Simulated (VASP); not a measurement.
# Nb3In (Pm-3n) in VASP: notebook

Aim: see how the results for Nb3In move with the level of theory and the settings. Levels: r2SCAN, r2SCAN+U. Tasks: single point.

Program: VASP 6.6.1. These are calculated values, not measurements. Logs are shortened: lines on timing, memory, paths and dates and some standing lists are left out, and cuts for length are marked.

## 1. The cell of the first run

The structure is cubic, space group Pm-3n (No. 223). Conventional cell: a = 5.316 Å, b = 5.316 Å, c = 5.316 Å, α = 90.00°, β = 90.00°, γ = 90.00°. Nb (site symmetry -4m2) has 10 Nb at 2.66 to 3.26 Å and 4 In at 2.97 Å within 3.5 Å. In (site symmetry m-3) has 12 Nb at 2.97 Å within 3.9 Å.

## 2. Single point, r2SCAN

Input file POSCAR:

```
Nb3In
1.0
    5.3163870000      0.0000000000      0.0000000000
    0.0000000000      5.3163870000      0.0000000000
    0.0000000000      0.0000000000      5.3163870000
Nb In
6 2
Direct
    0.2500000000      0.0000000000      0.5000000000
    0.5000000000      0.7500000000      0.0000000000
    0.7500000000      0.0000000000      0.5000000000
    0.5000000000      0.2500000000      0.0000000000
    0.0000000000      0.5000000000      0.7500000000
    0.0000000000      0.5000000000      0.2500000000
    0.0000000000      0.0000000000      0.0000000000
    0.5000000000      0.5000000000      0.5000000000
```

Input file INCAR.step1:

```
SYSTEM = Nb3In
  PREC = Accurate
  ENCUT = 520
  ISMEAR = -1
  SIGMA = 0.0295
  LREAL = .False.
  LASPH = .True.
  NELM = 60
  NBANDS = 62
  GGA = PE
  ALGO = Normal
  EDIFF = 1E-4
  LWAVE = .True.
  LCHARG = .False.
```

Input file INCAR.step2:

```
SYSTEM = Nb3In
  PREC = Accurate
  ENCUT = 520
  EDIFF = 1E-7
  ISMEAR = -1
  SIGMA = 0.0295
  LREAL = .False.
  LASPH = .True.
  NELM = 60
  ALGO = Normal
  ISIF = 2
  LWAVE = .False.
  LCHARG = .False.
  METAGGA = R2SCAN
  LMIXTAU = .True.
  NBANDS = 62
  ISTART = 1
```

Input file KPOINTS:

```
Automatic mesh
0
Gamma
  4 4 4
  0 0 0
```

Potentials or basis: VASP PAW PBE potentials, release 64 (Nb_sv, In_d).

Started as:

```console
$ cat potpaw_PBE.64/Nb_sv/POTCAR potpaw_PBE.64/In_d/POTCAR > POTCAR
$ cp INCAR.step1 INCAR
$ mpirun -np 1 vasp_std > vasp.out
$ cp INCAR.step2 INCAR
$ mpirun -np 1 vasp_std > vasp.out
```

OUTCAR:

```text
SYSTEM = Nb3In
   PREC = Accurate
   ENCUT = 520
   EDIFF = 1E-7
   ISMEAR = -1
   LREAL = .False.
   LASPH = .True.
   NELM = 60
   ISIF = 2
   METAGGA = R2SCAN
   ISTART = 1

 ion  position               nearest neighbor table
   1  0.250  0.000  0.500-   3 2.66   3 2.66   8 2.97   7 2.97   8 2.97   7 2.97
   2  0.500  0.750  0.000-   4 2.66   4 2.66   8 2.97   8 2.97   7 2.97   7 2.97
   3  0.750  0.000  0.500-   1 2.66   1 2.66   8 2.97   7 2.97   8 2.97   7 2.97
   4  0.500  0.250  0.000-   2 2.66   2 2.66   8 2.97   8 2.97   7 2.97   7 2.97
   5  0.000  0.500  0.750-   6 2.66   6 2.66   8 2.97   7 2.97   7 2.97   8 2.97
   6  0.000  0.500  0.250-   5 2.66   5 2.66   8 2.97   7 2.97   7 2.97   8 2.97
   7  0.000  0.000  0.000-   1 2.97   2 2.97   3 2.97   4 2.97   5 2.97   6 2.97   1 2.97   3 2.97
                             5 2.97   6 2.97   2 2.97   4 2.97
   8  0.500  0.500  0.500-   1 2.97   2 2.97   3 2.97   4 2.97   5 2.97   6 2.97   2 2.97   4 2.97
                             1 2.97   3 2.97   5 2.97   6 2.97

  LATTYP: Found a simple cubic cell.
 ALAT       =     5.3163870000

  Lattice vectors:

 A1 = (   5.3163870000,   0.0000000000,   0.0000000000)
 A2 = (   0.0000000000,   5.3163870000,   0.0000000000)
 A3 = (   0.0000000000,   0.0000000000,   5.3163870000)

Analysis of symmetry for initial positions (statically):
=====================================================================
 Subroutine PRICEL returns:
 Original cell was already a primitive cell.

 Routine SETGRP: Setting up the symmetry group for a
 simple cubic supercell.

 Subroutine GETGRP returns: Found 48 space group operations
 (whereof 24 operations were pure point group operations)
 out of a pool of 48 trial point group operations.

The static configuration has the point symmetry T_h .
 The point group associated with its full space group is O_h .

Analysis of symmetry for dynamics (positions and initial velocities):
=====================================================================
 Subroutine PRICEL returns:
 Original cell was already a primitive cell.

 Routine SETGRP: Setting up the symmetry group for a
 simple cubic supercell.

 Subroutine GETGRP returns: Found 48 space group operations
 (whereof 24 operations were pure point group operations)
 out of a pool of 48 trial point group operations.

The dynamic configuration has the point symmetry T_h .
 The point group associated with its full space group is O_h .

 Subroutine INISYM returns: Found 48 space group operations
 (whereof 24 operations are pure point group operations),
 and found     1 'primitive' translations

----------------------------------------------------------------------------------------

                                     Primitive cell

  volume of cell :     150.2622

  direct lattice vectors                    reciprocal lattice vectors
     5.316387000  0.000000000  0.000000000     0.188097669  0.000000000  0.000000000
     0.000000000  5.316387000  0.000000000     0.000000000  0.188097669  0.000000000
     0.000000000  0.000000000  5.316387000     0.000000000  0.000000000  0.188097669

  length of vectors
     5.316387000  5.316387000  5.316387000     0.188097669  0.188097669  0.188097669

  position of ions in fractional coordinates (direct lattice)
     0.250000000  0.000000000  0.500000000
     0.500000000  0.750000000  0.000000000
     0.750000000  0.000000000  0.500000000
     0.500000000  0.250000000  0.000000000
     0.000000000  0.500000000  0.750000000
     0.000000000  0.500000000  0.250000000
     0.000000000  0.000000000  0.000000000
     0.500000000  0.500000000  0.500000000

  ion indices of the primitive-cell ions
   primitive index   ion index
                 1           1
                 2           2
                 3           3
                 4           4
                 5           5
                 6           6
                 7           7
                 8           8

----------------------------------------------------------------------------------------

 KPOINTS: Automatic mesh

Automatic generation of k-mesh.
 Grid dimensions read from file:
 generate k-points for:    4    4    4

 Generating k-lattice:

  Cartesian coordinates                     Fractional coordinates (reciprocal lattice)
     0.047024417  0.000000000  0.000000000     0.250000000  0.000000000  0.000000000
     0.000000000  0.047024417  0.000000000     0.000000000  0.250000000  0.000000000
     0.000000000  0.000000000  0.047024417     0.000000000  0.000000000  0.250000000

  Length of vectors
     0.047024417  0.047024417  0.047024417

  Shift w.r.t. Gamma in fractional coordinates (k-lattice)
     0.000000000  0.000000000  0.000000000

 Subroutine IBZKPT returns following result:
 ===========================================

 Found     10 irreducible k-points:

 Following reciprocal coordinates:
            Coordinates               Weight
  0.000000  0.000000  0.000000      1.000000
  0.250000  0.000000  0.000000      6.000000
  0.500000  0.000000  0.000000      3.000000
  0.250000  0.250000  0.000000     12.000000
  0.500000  0.250000  0.000000     12.000000
  0.500000  0.500000  0.000000      3.000000
  0.250000  0.250000  0.250000      8.000000
  0.500000  0.250000  0.250000     12.000000
  0.500000  0.500000  0.250000      6.000000
  0.500000  0.500000  0.500000      1.000000
   k-points           NKPTS =     10   k-points in BZ     NKDIM =     10   number of bands    NBANDS=     62
   number of dos      NEDOS =    301   number of ions     NIONS =      8
   total plane-waves  NPLWV =  64000
   dimension x,y,z NGX =    40 NGY =   40 NGZ =   40
   dimension x,y,z NGXF=    80 NGYF=   80 NGZF=   80
   ions per type =               6   2
   NGX,Y,Z   is equivalent  to a cutoff of  12.51, 12.51, 12.51 a.u.
   NGXF,Y,Z  is equivalent  to a cutoff of  25.02, 25.02, 25.02 a.u.
 SYSTEM =  Nb3In
   PREC   = accura    normal or accurate (medium, high low for compatibility)
   ISTART =      1    job   : 0-new  1-cont  2-samecut
   ICHARG =      0    charge: 1-file 2-atom 10-const
   ISPIN  =      1    spin polarized calculation?
   LNONCOLLINEAR =      F non collinear calculations
   LSORBIT =      F    spin-orbit coupling
   LASPH  =      T    aspherical Exc in radial PAW
   ENCUT  =  520.0 eV  38.22 Ry    6.18 a.u.   9.88  9.88  9.88*2*pi/ulx,y,z
   NELM   =     60;   NELMIN=  2; NELMDL=  0     # of ELM steps
   EDIFF  = 0.1E-06   stopping-criterion for ELM
   LREAL  =      F    real-space projection
   EDIFFG = 0.1E-05   stopping-criterion for IOM
   NSW    =      0    number of steps for IOM
   IBRION =     -1    ionic relax: 0-MD 1-quasi-New 2-CG
   NFREE  =      0    steps in history (QN), initial steepest desc. (CG)
   ISIF   =      2    stress and relaxation
   ISYM   =      2    0-nonsym 1-usesym 2-fastsym
   POTIM  = 0.5000    time-step for ionic-motion
   TEBEG  =    0.0;   TEEND  =   0.0 temperature during run
   PSTRESS=    0.0 pullay stress
   NELECT =     104.0000    total number of electrons
   NUPDOWN=      -1.0000    fix difference up-down
   EMIN   =  10.00;   EMAX   =-10.00  energy-range for DOS
   EFERMI =   0.00;   METHOD = LEGACY
   ISMEAR =    -1;   SIGMA  =   0.03  broadening in eV -4-tet -1-fermi 0-gaus
   EFERMI_NEDOS =   21; number of points for ismear=-14 and -15
   IALGO  =     38    algorithm
   IMIX   =      4    mixing-type and parameters
     AMIX     =   0.40;   BMIX     =  1.00
     AMIX_MAG =   1.60;   BMIX_MAG =  1.00
  volume/ion in A,a.u.               =      18.78       126.75
  Fermi-wavevector in a.u.,A,eV,Ry     =   1.448114  2.736538 28.531874  2.097034
  Thomas-Fermi vector in A             =   2.565992
   LORBIT       =      0    0 simple, 1 ext, 2 COOP (PROOUT), +10 PAW based schemes
   METAGGA = R2SCAN    functional components
   LHFCALC =     F    Hartree Fock is set to
   AEXX    =    0.0000 exact exchange contribution
   IVDW    =     0    specifies the selected vdW correction
   LEPSILON=     F    determine dielectric tensor
   LRPA    =     F    only Hartree local field effects (RPA)
 non-spin polarized calculation
  energy-cutoff  :      520.00
  volume of cell :      150.26
 maximum number of plane-waves:      4076
 NGX is ok and might be reduce to    40
   NGX = 19   NGY = 19   NGZ = 19

 number of electron     104.0000032 magnetization

 Free energy of the ion-electron system (eV)
  ---------------------------------------------------
  ext. energy  EPLUGINS =         0.00000000
  ---------------------------------------------------
  free energy    TOTEN  =      -194.60022970 eV

  energy without entropy =     -194.57085131  energy(sigma->0) =     -194.58554050

 E-fermi :  10.7820     XC(G=0): -13.2908

 val. band max:       10.7697899725   @ k =   0.0000   0.0000   0.0000
 cond. band min:      10.8030246094   @ k =   0.5000   0.2500   0.0000
 fundamental gap:      0.0332346369
 Fermi energy:        10.7819663778

 k-point     1 :       0.0000    0.0000    0.0000
  band No.  band energies     occupation
      1     -45.7339      2.00000
      2     -45.6599      2.00000
      3     -45.6599      2.00000
      4     -45.4336      2.00000
      5     -45.4336      2.00000
      6     -45.4336      2.00000
[... 54 lines left out ...]
     61      14.7904      0.00000
     62      14.8474      0.00000

 k-point     2 :       0.2500    0.0000    0.0000
  band No.  band energies     occupation
      1     -45.7172      2.00000
      2     -45.6680      2.00000
      3     -45.6334      2.00000
      4     -45.4703      2.00000
      5     -45.4336      2.00000
      6     -45.4336      2.00000
[... 54 lines left out ...]
     61      14.3277      0.00000
     62      14.3799      0.00000

 k-point     3 :       0.5000    0.0000    0.0000
  band No.  band energies     occupation
      1     -45.6893      2.00000
      2     -45.6893      2.00000
      3     -45.5561      2.00000
      4     -45.5561      2.00000
      5     -45.4336      2.00000
      6     -45.4336      2.00000
[... 444 lines left out ...]
     61      13.3458      0.00000
     62      13.3711      0.00000

 k-point    10 :       0.5000    0.5000    0.5000
  band No.  band energies     occupation
      1     -45.5609      2.00000
      2     -45.5609      2.00000
      3     -45.5609      2.00000
      4     -45.5609      2.00000
      5     -45.5609      2.00000
      6     -45.5609      2.00000
[... 54 lines left out ...]
     61      13.4381      0.00000
     62      13.4381      0.00000

------------------------ aborting loop because EDIFF is reached ----------------------------------------

  FORCE on cell =-STRESS in cart. coord.  units (eV):
  Direction    XX          YY          ZZ          XY          YZ          ZX
  --------------------------------------------------------------------------------------
  -------------------------------------------------------------------------------------
  Total       -0.9587687     -0.9587687     -0.9587687     -0.0000000     -0.0000000     -0.0000000
  in kB      -10.2229128    -10.2229128    -10.2229128     -0.0000000     -0.0000000     -0.0000000
  external PRESSURE =     -10.2229128 kB  Pullay stress =       0.0000000 kB

 VOLUME and BASIS-vectors are now :
 -----------------------------------------------------------------------------
  energy-cutoff  :      520.00
  volume of cell :      150.26
      direct lattice vectors                 reciprocal lattice vectors
     5.316387000  0.000000000  0.000000000     0.188097669  0.000000000  0.000000000
     0.000000000  5.316387000  0.000000000     0.000000000  0.188097669  0.000000000
     0.000000000  0.000000000  5.316387000     0.000000000  0.000000000  0.188097669

 POSITION                                       TOTAL-FORCE (eV/Angst)
 -----------------------------------------------------------------------------------
      1.32910      0.00000      2.65819        -0.000000      0.000000      0.000000
      2.65819      3.98729      0.00000         0.000000      0.000000      0.000000
      3.98729      0.00000      2.65819         0.000000      0.000000     -0.000000
      2.65819      1.32910      0.00000        -0.000000     -0.000000      0.000000
      0.00000      2.65819      3.98729        -0.000000     -0.000000      0.000000
      0.00000      2.65819      1.32910         0.000000      0.000000     -0.000000
      0.00000      0.00000      0.00000         0.000000     -0.000000     -0.000000
      2.65819      2.65819      2.65819         0.000000     -0.000000     -0.000000
 -----------------------------------------------------------------------------------
    total drift:                                0.000000     -0.000000      0.000000

  FREE ENERGIE OF THE ION-ELECTRON SYSTEM (eV)
  ---------------------------------------------------
  free  energy   TOTEN  =      -194.6002296971 eV

  energy  without entropy=     -194.5708513086  energy(sigma->0) =     -194.58554050
```

Run time: 3.1 min. Hardware: 1 thread of AMD EPYC 9R45 (Zen 5), shared host; peak memory 0.26 GiB.

Results:

```
Free energy            : -194.6002 eV
Pressure               : -1.0 GPa
Band gap on the k mesh : zero (bands 52 and 53 overlap by 0.58 eV)
```

Caveat: the PAW data sets were made with another functional, which shifts forces and pressure a little; spin-orbit coupling is left out, which moves the levels of the heavy elements.

## 3. Single point, r2SCAN+U

POSCAR is that of step 2.

Input file INCAR.step1:

```
SYSTEM = Nb3In
PREC = Accurate ; ENCUT = 520
ISMEAR = -1 ; SIGMA = 0.0295
LREAL = .False. ; LASPH = .True.
NELM = 150 ; LMAXMIX = 4
LDAU = .True. ; LDAUTYPE = 2
LDAUL = 2 -1 ; LDAUU = 2 0
LDAUJ = 0 0 ; NBANDS = 62
GGA = PE ; ALGO = Normal
EDIFF = 1E-4 ; LWAVE = .True.
LCHARG = .False.
```

Input file INCAR.step2:

```
SYSTEM = Nb3In
PREC = Accurate ; ENCUT = 520
EDIFF = 1E-6 ; ISMEAR = -1
SIGMA = 0.0295 ; LREAL = .False.
LASPH = .True. ; NELM = 150
ALGO = Normal ; ISIF = 2
LWAVE = .False. ; LCHARG = .False.
LMAXMIX = 4 ; LDAU = .True.
LDAUTYPE = 2 ; LDAUL = 2 -1
LDAUU = 2 0 ; LDAUJ = 0 0
LDAUPRINT = 1 ; METAGGA = R2SCAN
LMIXTAU = .True. ; NBANDS = 62
ISTART = 1
```

KPOINTS is that of step 2.

Potentials or basis: VASP PAW PBE potentials, release 64 (Nb_sv, In_d).

Started as:

```console
$ cat potpaw_PBE.64/Nb_sv/POTCAR potpaw_PBE.64/In_d/POTCAR > POTCAR
$ cp INCAR.step1 INCAR
$ mpirun -np 1 vasp_std > vasp.out
$ cp INCAR.step2 INCAR
$ mpirun -np 1 vasp_std > vasp.out
```

OUTCAR:

```text
SYSTEM = Nb3In
   PREC = Accurate
   ENCUT = 520
   EDIFF = 1E-6
   ISMEAR = -1
   LREAL = .False.
   LASPH = .True.
   NELM = 150
   ISIF = 2
   METAGGA = R2SCAN
   ISTART = 1

 ion  position               nearest neighbor table
   1  0.250  0.000  0.500-   3 2.66   3 2.66   8 2.97   7 2.97   8 2.97   7 2.97
   2  0.500  0.750  0.000-   4 2.66   4 2.66   8 2.97   8 2.97   7 2.97   7 2.97
   3  0.750  0.000  0.500-   1 2.66   1 2.66   8 2.97   7 2.97   8 2.97   7 2.97
   4  0.500  0.250  0.000-   2 2.66   2 2.66   8 2.97   8 2.97   7 2.97   7 2.97
   5  0.000  0.500  0.750-   6 2.66   6 2.66   8 2.97   7 2.97   7 2.97   8 2.97
   6  0.000  0.500  0.250-   5 2.66   5 2.66   8 2.97   7 2.97   7 2.97   8 2.97
   7  0.000  0.000  0.000-   1 2.97   2 2.97   3 2.97   4 2.97   5 2.97   6 2.97   1 2.97   3 2.97
                             5 2.97   6 2.97   2 2.97   4 2.97
   8  0.500  0.500  0.500-   1 2.97   2 2.97   3 2.97   4 2.97   5 2.97   6 2.97   2 2.97   4 2.97
                             1 2.97   3 2.97   5 2.97   6 2.97

  LATTYP: Found a simple cubic cell.
 ALAT       =     5.3163870000

  Lattice vectors:

 A1 = (   5.3163870000,   0.0000000000,   0.0000000000)
[... 386 lines left out ...]
  band No.  band energies     occupation
      1     -45.9328      2.00000
      2     -45.8597      2.00000
      3     -45.8597      2.00000
      4     -45.6350      2.00000
      5     -45.6350      2.00000
      6     -45.6350      2.00000
[... 639 lines left out ...]
     61      13.7336      0.00000
     62      13.7336      0.00000

------------------------ aborting loop because EDIFF is reached ----------------------------------------

  FORCE on cell =-STRESS in cart. coord.  units (eV):
  Direction    XX          YY          ZZ          XY          YZ          ZX
  --------------------------------------------------------------------------------------
  -------------------------------------------------------------------------------------
  Total        2.6066803      2.6066803      2.6066803     -0.0000000     -0.0000000     -0.0000000
  in kB       27.7938424     27.7938424     27.7938424     -0.0000000     -0.0000000     -0.0000000
  external PRESSURE =      27.7938424 kB  Pullay stress =       0.0000000 kB

 VOLUME and BASIS-vectors are now :
 -----------------------------------------------------------------------------
  energy-cutoff  :      520.00
  volume of cell :      150.26
      direct lattice vectors                 reciprocal lattice vectors
     5.316387000  0.000000000  0.000000000     0.188097669  0.000000000  0.000000000
     0.000000000  5.316387000  0.000000000     0.000000000  0.188097669  0.000000000
     0.000000000  0.000000000  5.316387000     0.000000000  0.000000000  0.188097669

 POSITION                                       TOTAL-FORCE (eV/Angst)
 -----------------------------------------------------------------------------------
      1.32910      0.00000      2.65819        -0.000000      0.000000      0.000000
      2.65819      3.98729      0.00000         0.000000     -0.000000     -0.000000
      3.98729      0.00000      2.65819         0.000000      0.000000     -0.000000
      2.65819      1.32910      0.00000        -0.000000      0.000000      0.000000
      0.00000      2.65819      3.98729        -0.000000      0.000000     -0.000000
      0.00000      2.65819      1.32910        -0.000000     -0.000000      0.000000
      0.00000      0.00000      0.00000        -0.000000     -0.000000      0.000000
      2.65819      2.65819      2.65819        -0.000000     -0.000000      0.000000
 -----------------------------------------------------------------------------------
    total drift:                                0.000000     -0.000000      0.000000

  FREE ENERGIE OF THE ION-ELECTRON SYSTEM (eV)
  ---------------------------------------------------
  free  energy   TOTEN  =      -183.7791820193 eV

  energy  without entropy=     -183.7477151835  energy(sigma->0) =     -183.76344860
```

Run time: 2.6 min. Hardware: 1 thread of AMD EPYC 9R45 (Zen 5), shared host; peak memory 0.26 GiB.

What came out:

* Free energy: -183.7792 eV
* Pressure: 2.8 GPa
* Band gap on the k mesh: zero (bands 52 and 53 overlap by 0.61 eV)

Levels at points of the mesh, in eV from the Fermi level:
| k point | band 50 | band 51 | band 52 | band 53 | band 54 | band 55 |
| --- | --- | --- | --- | --- | --- | --- |
| (0.00, 0.00, 0.00) | -0.44 | -0.44 | -0.44 | 0.02 | 0.02 | 2.82 |
| (0.50, 0.00, 0.00) | -0.76 | -0.74 | -0.74 | -0.31 | -0.31 | 1.76 |
| (0.50, 0.50, 0.00) | 0.28 | 0.29 | 0.29 | 0.53 | 0.85 | 0.85 |
| (0.50, 0.50, 0.50) | 0.19 | 0.19 | 0.19 | 0.19 | 0.19 | 0.43 |

Eigenvalues of the final occupation matrices:
```tsv
site	spin	trace	eigenvalues
site 1 d	1	1.16	0.18 0.21 0.21 0.26 0.31
site 1 d	2	1.16	0.18 0.21 0.21 0.26 0.31
site 2 d	1	1.16	0.18 0.21 0.21 0.26 0.31
site 2 d	2	1.16	0.18 0.21 0.21 0.26 0.31
site 3 d	1	1.16	0.18 0.21 0.21 0.26 0.31
site 3 d	2	1.16	0.18 0.21 0.21 0.26 0.31
site 4 d	1	1.16	0.18 0.21 0.21 0.26 0.31
site 4 d	2	1.16	0.18 0.21 0.21 0.26 0.31
site 5 d	1	1.16	0.18 0.21 0.21 0.26 0.31
site 5 d	2	1.16	0.18 0.21 0.21 0.26 0.31
site 6 d	1	1.16	0.18 0.21 0.21 0.26 0.31
site 6 d	2	1.16	0.18 0.21 0.21 0.26 0.31
```

Caveat: the PAW data sets were made with another functional, which shifts forces and pressure a little; spin-orbit coupling is left out, which moves the levels of the heavy elements; U without spin polarisation on a metal has little footing; the U is typed as a test and isn't derived for this compound.

The gap in the log of VASP goes by the Fermi energy; the results here count the filled bands.